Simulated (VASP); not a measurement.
# BiPd3 (Fm-3m) in VASP: single point with PBEsol

Aim: the single point of BiPd3 with PBEsol.

All numbers are computed with VASP 6.6.1; they aren't measurements. Logs are shortened: lines on timing, memory, paths and dates and some standing lists are left out, and cuts for length are marked.

### Step 1. The structure

The structure is cubic, space group Fm-3m (No. 225). Conventional cell: a = 6.526 Å, b = 6.526 Å, c = 6.526 Å, α = 90.00°, β = 90.00°, γ = 90.00°. Bi (site symmetry m-3m) has 8 Pd at 2.83 Å as nearest neighbours. Pd (site symmetry -43m) is surrounded by 4 Bi at 2.83 Å and 4 Pd at 2.83 Å. Pd (site symmetry m-3m) is surrounded by 8 Pd at 2.83 Å.

The cell comes from a database or a generator and needn't be the stable form of this composition.

### Step 2. Single point, PBEsol

INCAR

```
SYSTEM = BiPd3
PREC = Accurate
ENCUT = 520
EDIFF = 1E-7
ISMEAR = 1
SIGMA = 0.1
LREAL = .False.
LASPH = .True.
NELM = 100
ALGO = Fast
ISIF = 2
LWAVE = .False.
LCHARG = .True.
GGA = PS
LELF = .True.
LVHAR = .True.
NBANDS = 30
```

KPOINTS

```
Automatic mesh
0
Gamma
  6 6 6
  0 0 0
```

POSCAR

```
BiPd3
1.0
    0.0000000000      3.2630863800      3.2630863800
    3.2630863800      0.0000000000      3.2630863800
    3.2630863800      3.2630863800      0.0000000000
Bi Pd
1 3
Direct
    0.5000000000      0.5000000000      0.5000000000
    0.7500000000      0.7500000000      0.7500000000
    0.2500000000      0.2500000000      0.2500000000
    0.0000000000      0.0000000000      0.0000000000
```

Potentials or basis: VASP PAW PBE potentials, release 64 (Bi_d, Pd).

The run is started by

```console
cat potpaw_PBE.64/Bi_d/POTCAR potpaw_PBE.64/Pd/POTCAR > POTCAR
mpirun -np 1 vasp_std > vasp.out
```

OUTCAR:

```text
SYSTEM = BiPd3
   PREC = Accurate
   ENCUT = 520
   EDIFF = 1E-7
   ISMEAR = 1
   LREAL = .False.
   LASPH = .True.
   NELM = 100
   ISIF = 2
   GGA = PS

 ion  position               nearest neighbor table
   1  0.500  0.500  0.500-   3 2.83   3 2.83   3 2.83   2 2.83   2 2.83   2 2.83   3 2.83   2 2.83
                             4 3.26   4 3.26   4 3.26   4 3.26   4 3.26   4 3.26
   2  0.750  0.750  0.750-   1 2.83   1 2.83   1 2.83   4 2.83   4 2.83   4 2.83   4 2.83   1 2.83
                             3 3.26   3 3.26   3 3.26   3 3.26   3 3.26   3 3.26
   3  0.250  0.250  0.250-   4 2.83   4 2.83   4 2.83   1 2.83   1 2.83   1 2.83   4 2.83   1 2.83
                             2 3.26   2 3.26   2 3.26   2 3.26   2 3.26   2 3.26
   4  0.000  0.000  0.000-   2 2.83   2 2.83   2 2.83   3 2.83   3 2.83   3 2.83   3 2.83   2 2.83
                             1 3.26   1 3.26   1 3.26   1 3.26   1 3.26   1 3.26

  LATTYP: Found a face centered cubic cell.
 ALAT       =     6.5261727600

  Lattice vectors:

 A1 = (   0.0000000000,   3.2630863800,   3.2630863800)
 A2 = (   3.2630863800,   0.0000000000,   3.2630863800)
 A3 = (   3.2630863800,   3.2630863800,   0.0000000000)

Analysis of symmetry for initial positions (statically):
=====================================================================
 Subroutine PRICEL returns:
 Original cell was already a primitive cell.

 Routine SETGRP: Setting up the symmetry group for a
 face centered cubic supercell.

 Subroutine GETGRP returns: Found 48 space group operations
 (whereof 48 operations were pure point group operations)
 out of a pool of 48 trial point group operations.

The static configuration has the point symmetry O_h .

Analysis of symmetry for dynamics (positions and initial velocities):
=====================================================================
 Subroutine PRICEL returns:
 Original cell was already a primitive cell.

 Routine SETGRP: Setting up the symmetry group for a
 face centered cubic supercell.

 Subroutine GETGRP returns: Found 48 space group operations
 (whereof 48 operations were pure point group operations)
 out of a pool of 48 trial point group operations.

The dynamic configuration has the point symmetry O_h .

 Subroutine INISYM returns: Found 48 space group operations
 (whereof 48 operations are pure point group operations),
 and found     1 'primitive' translations

----------------------------------------------------------------------------------------

                                     Primitive cell

  volume of cell :      69.4889

[... 86 lines left out ...]
   NSW    =      0    number of steps for IOM
   IBRION =     -1    ionic relax: 0-MD 1-quasi-New 2-CG
   NFREE  =      0    steps in history (QN), initial steepest desc. (CG)
   ISIF   =      2    stress and relaxation
   ISYM   =      2    0-nonsym 1-usesym 2-fastsym
   POTIM  = 0.5000    time-step for ionic-motion
   TEBEG  =    0.0;   TEEND  =   0.0 temperature during run
   PSTRESS=    0.0 pullay stress
   NELECT =      45.0000    total number of electrons
   NUPDOWN=      -1.0000    fix difference up-down
   EMIN   =  10.00;   EMAX   =-10.00  energy-range for DOS
   EFERMI =   0.00;   METHOD = LEGACY
   ISMEAR =     1;   SIGMA  =   0.10  broadening in eV -4-tet -1-fermi 0-gaus
   EFERMI_NEDOS =   21; number of points for ismear=-14 and -15
   IALGO  =     68    algorithm
   IMIX   =      4    mixing-type and parameters
     AMIX     =   0.40;   BMIX     =  1.00
     AMIX_MAG =   1.60;   BMIX_MAG =  1.00
  volume/ion in A,a.u.               =      17.37       117.23
  Fermi-wavevector in a.u.,A,eV,Ry     =   1.416360  2.676533 27.294330  2.006077
  Thomas-Fermi vector in A             =   2.537703
   LORBIT       =      0    0 simple, 1 ext, 2 COOP (PROOUT), +10 PAW based schemes
   GGA     = PS    functional components
   LHFCALC =     F    Hartree Fock is set to
   AEXX    =    0.0000 exact exchange contribution
   IVDW    =     0    specifies the selected vdW correction
   LEPSILON=     F    determine dielectric tensor
   LRPA    =     F    only Hartree local field effects (RPA)
 non-spin polarized calculation
 RMM-DIIS sequential band-by-band and
 Methfessel and Paxton  Order N= 1 SIGMA  =   0.10
  energy-cutoff  :      520.00
  volume of cell :       69.49
 maximum number of plane-waves:      1895
 NGX is ok and might be reduce to    36
   NGX = 17   NGY = 17   NGZ = 17

 number of electron      44.9999996 magnetization

 Free energy of the ion-electron system (eV)
  ---------------------------------------------------
  ext. energy  EPLUGINS =         0.00000000
  ---------------------------------------------------
  free energy    TOTEN  =       -23.06330102 eV

  energy without entropy =      -23.06456082  energy(sigma->0) =      -23.06372096

 E-fermi :   9.9250     XC(G=0): -12.6844

 val. band max:        9.8444194868   @ k =   0.5000   0.3333   0.0000
 cond. band min:       9.9487055063   @ k =  -0.3333   0.3333   0.1667
 fundamental gap:      0.1042860196
 Fermi energy:         9.9249745512

 k-point     1 :       0.0000    0.0000    0.0000
  band No.  band energies     occupation
      1     -12.8280      2.00000
      2     -12.8280      2.00000
      3     -12.8280      2.00000
      4     -12.7912      2.00000
      5     -12.7912      2.00000
      6      -2.3884      2.00000
[... 517 lines left out ...]
     29      19.7922      0.00000
     30      20.4787      0.00000

------------------------ aborting loop because EDIFF is reached ----------------------------------------

  FORCE on cell =-STRESS in cart. coord.  units (eV):
  Direction    XX          YY          ZZ          XY          YZ          ZX
  --------------------------------------------------------------------------------------
  -------------------------------------------------------------------------------------
  Total       -1.4215124     -1.4215124     -1.4215124     -0.0000000      0.0000000      0.0000000
  in kB      -32.7752132    -32.7752132    -32.7752132     -0.0000000      0.0000000      0.0000000
  external PRESSURE =     -32.7752132 kB  Pullay stress =       0.0000000 kB

 VOLUME and BASIS-vectors are now :
 -----------------------------------------------------------------------------
  energy-cutoff  :      520.00
  volume of cell :       69.49
      direct lattice vectors                 reciprocal lattice vectors
     0.000000000  3.263086380  3.263086380    -0.153229165  0.153229165  0.153229165
     3.263086380  0.000000000  3.263086380     0.153229165 -0.153229165  0.153229165
     3.263086380  3.263086380  0.000000000     0.153229165  0.153229165 -0.153229165

 POSITION                                       TOTAL-FORCE (eV/Angst)
 -----------------------------------------------------------------------------------
      3.26309      3.26309      3.26309        -0.000000      0.000000     -0.000000
      4.89463      4.89463      4.89463         0.000000     -0.000000     -0.000000
      1.63154      1.63154      1.63154        -0.000000     -0.000000      0.000000
      0.00000      0.00000      0.00000        -0.000000      0.000000     -0.000000
 -----------------------------------------------------------------------------------
    total drift:                                0.000000      0.000000      0.000000

  FREE ENERGIE OF THE ION-ELECTRON SYSTEM (eV)
  ---------------------------------------------------
  free  energy   TOTEN  =       -23.0633010249 eV

  energy  without entropy=      -23.0645608224  energy(sigma->0) =      -23.06372096
```

stdout:

```text
POSCAR found type information on POSCAR BiPd
 POSCAR found :  2 types and       4 ions
 scaLAPACK will be used
 -----------------------------------------------------------------------------
|                                                                             |
|                                                                             |
|     You enforced a specific xc type in the INCAR file but a different       |
|     I HOPE YOU KNOW WHAT YOU ARE DOING!                                     |
|                                                                             |
 -----------------------------------------------------------------------------

 LDA part: xc-table for (Slater+PW92), standard interpolation
 POSCAR, INCAR and KPOINTS ok, starting setup
 FFT: planning ... GRIDC
 FFT: planning ... GRID_SOFT
 FFT: planning ... GRID
 WAVECAR not read
 entering main loop
```

Run time: 39 s. Hardware: 1 thread of Intel Xeon Platinum 8488C (Sapphire Rapids), shared host; peak memory 0.21 GiB.

Results:

```yaml
Free_energy: -23.0633 eV
Pressure: -3.3 GPa
Band_gap_on_the_k_mesh: none (metal or under the smearing width)
```

Caveat: the PAW data sets were made with another functional, which shifts forces and pressure a little; spin-orbit coupling is left out, which moves the levels of the heavy elements.
